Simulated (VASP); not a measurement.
Crystal: TaSeS.

```
Ta Se S
1.0
     3.34057    0.11617   -0.08456
    -1.56968    2.93045    0.06716
    -0.15762    0.05355    6.54018
Ta Se S
1 1 1
Direct
  0.00267 0.00182 0.00921
  0.66283 0.33244 0.74496
  0.33450 0.66574 0.24582
```

The cell comes from a database or a generator and needn't be the stable form of this composition.

The cell isn't the ideal one: cell sheared at random, sigma 0.06, atoms nudged by 0.01 Å.

* Program: VASP 6.6.1
* Task: relaxation of cell and atoms
* Functional: PBE
* Potentials or basis: VASP PAW PBE potentials, release 64 (Ta_pv, Se, S)
* Cutoff: 600 eV
* k mesh: 9 × 9 × 4
* Occupations: gaussian, width 0.05 eV
* Spin: no spin polarisation

At the start: pressure 1.3 GPa; volume 21.72 Å³/atom.

Q: How do energy, volume and symmetry change on relaxing?

A: Over 26 steps the energy falls by 67.8 meV/atom and the volume is 23.29 Å³/atom (+7.2 %); space group Cm (No. 8, to 0.05 Å).

The path:
```tsv
step	energy change (eV)	largest force (eV/Å)	pressure (GPa)	volume (Å³)
1	0.0000	0.9936	1.28	65.17
2	-0.0855	0.8148	-1.06	66.52
3	-0.1737	0.4621	-1.21	66.00
4	-0.1819	0.3103	2.54	64.67
5	-0.1881	0.1587	1.01	65.19
6	-0.1960	0.0525	0.16	65.93
7	-0.1960	0.0553	0.11	65.97
8	-0.1966	0.0644	-0.04	66.15
9	-0.1967	0.0788	-0.13	66.25
10	-0.1972	0.0604	0.01	66.28
11	-0.1977	0.0299	0.33	66.33
12	-0.1982	0.0263	0.25	66.46
13	-0.1991	0.0652	0.01	66.85
14	-0.1985	0.1631	-0.42	67.63
15	-0.1993	0.0957	-0.12	67.10
16	-0.1996	0.0926	-0.11	67.22
17	-0.2006	0.0832	-0.05	67.59
18	-0.2017	0.0692	0.08	68.31
19	-0.2013	0.0876	0.41	69.76
20	-0.2020	0.0694	0.23	68.93
21	-0.2028	0.0496	-0.10	69.60
22	-0.2028	0.0500	-0.09	69.58
23	-0.2031	0.0317	0.04	69.65
24	-0.2032	0.0333	0.15	69.72
25	-0.2033	0.0155	-0.09	69.96
26	-0.2033	0.0026	0.00	69.87
```

Final structure:
```
Ta Se S
1.0
     3.43977   -0.00129   -0.01631
    -1.72112    2.97849    0.01179
    -0.02271    0.00441    6.82167
Ta Se S
1 1 1
Cartesian
  -1.7209 2.9781 0.0820
  1.6895 0.9984 5.1858
  0.0062 1.9836 1.5611
```

Run time: the PBE cell relaxation behind this (3 atoms in its input) took 24 min (wall time) on one MPI rank of Intel Xeon 6975P-C (Granite Rapids). Launch command: `mpirun -np 1 vasp_std > vasp.out`. The host was shared with other jobs.
